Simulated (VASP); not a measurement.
## MgO (Periclase): energy above the lowest point, EXX against volume, fitted and tested on a withheld row

The database entry behind the starting cell differs from later determinations by our own check (about 0.1 % long), so it need not match the best structure at ambient conditions.

System: MgO (Periclase), 1 Mg and 1 O in the cell, space group Fm-3m. From the study “MgO (Periclase): exact exchange and RPA correlation”.

Method: exact exchange and RPA correlation on PBE orbitals, beside r2SCAN, beside HSE06; plane waves and PAW (VASP 6.6.1). PBE puts the volume 0.29 % below EXX+RPA, at roughly 1/16 of its cost. r2SCAN puts the volume 4.0 % below EXX+RPA, at roughly 1/5 of its cost. HSE06 puts the volume 3.7 % below EXX+RPA, at roughly 1/4 of its cost. Exact exchange and correlation are taken on one coarse mesh and aren't self-consistent; the correlation energy is extrapolated in the response cutoff by the program, which at the first volume adds -838 meV an atom to the value at the highest cutoff and varies with the volume; a small fit error says nothing about that part. NBANDS follows the largest plane-wave count of any k point, which rises in steps with the volume.

Results; the value marked ? is withheld:

| volume (Å³/atom) | energy above the lowest point, EXX (meV/atom) |
| --- | --- |
| 8.8115 | 3.93 |
| 9.0927 | 0.00 |
| 9.3739 | 6.53 |
| 9.6551 | ? |
| 9.9363 | 45.12 |

Q: What energy above the lowest point, EXX should the row at volume = 9.6551 Å³/atom hold? Fit a suitable law to the other rows.

**Law.** Energy against volume follows the Birch–Murnaghan form, which is a polynomial in the Eulerian strain: second order (which fixes B′ at 4), a parabola in t = (V/9.3739)^(−2/3) − 1. In symbols, E = c0 + c1 t + c2 t², with energy above the lowest point, EXX in meV/atom.

**Fit.** Least squares on 4 rows gives c0 = 6.5255, c1 = -561.145 and c2 = 11860.8.

| volume (Å³/atom) | t | computed | fit | computed − fit |
| --- | --- | --- | --- | --- |
| 8.8115 | 0.04211 | 3.93 | 3.928 | 0.002 |
| 9.0927 | 0.020512 | 0.00 | 0.006 | -0.006 |
| 9.3739 | 0 | 6.53 | 6.526 | 0.005 |
| 9.9363 | -0.038099 | 45.12 | 45.121 | -0.001 |

The slope vanishes at t = 0.02366, so the minimum lies at V = 9.3739 × (1 + t)^(−3/2) = 9.051 Å³/atom. There B = V d²E/dV² = (4/9)(1 + t)² (d²E/dt²) / V = 196 GPa.

**Prediction.** At volume = 9.6551 Å³/atom, t = -0.019512, so the law predicts 21.990 meV/atom. The computed value is 21.98 meV/atom, 0.010 below the prediction. The row lies between fitted rows, so this is an interpolation.

Wall times in the study that this comes from, which may hold more runs than are used here (VASP, PBE, MgO, 2 atoms, k-mesh 4×4×4, cutoff 560 eV), all on 8 MPI ranks of Intel Xeon Platinum 8488C (Sapphire Rapids), shared host:

| run | bands | screening cutoff | runs | wall time |
| --- | --- | --- | --- | --- |
| SCF | – | – | 10 | 2 to 2.6 s each |
| empty bands | – | – | 5 | 3 to 4.4 s each |
| ALGO = ACFDT | 544 | 200 eV | 1 | 27 s |
| ALGO = ACFDT | 568 | 200 eV | 1 | 23 s |
| ALGO = ACFDT | 584 | 200 eV | 1 | 28 s |
| ALGO = ACFDT | 600 | 200 eV | 1 | 29 s |
| ALGO = ACFDT | 608 | 200 eV | 1 | 28 s |

Each time is that of one step. Some steps read the files of earlier runs, which need not all be listed here.

[Hosts, paths, dates, database ids (printed as entryN), source tags and the programs' standing remarks are cut or masked in the printed files.]

[Pressures printed for these runs are not shown converged in the cutoff: they can be off by several GPa and have the wrong sign.]
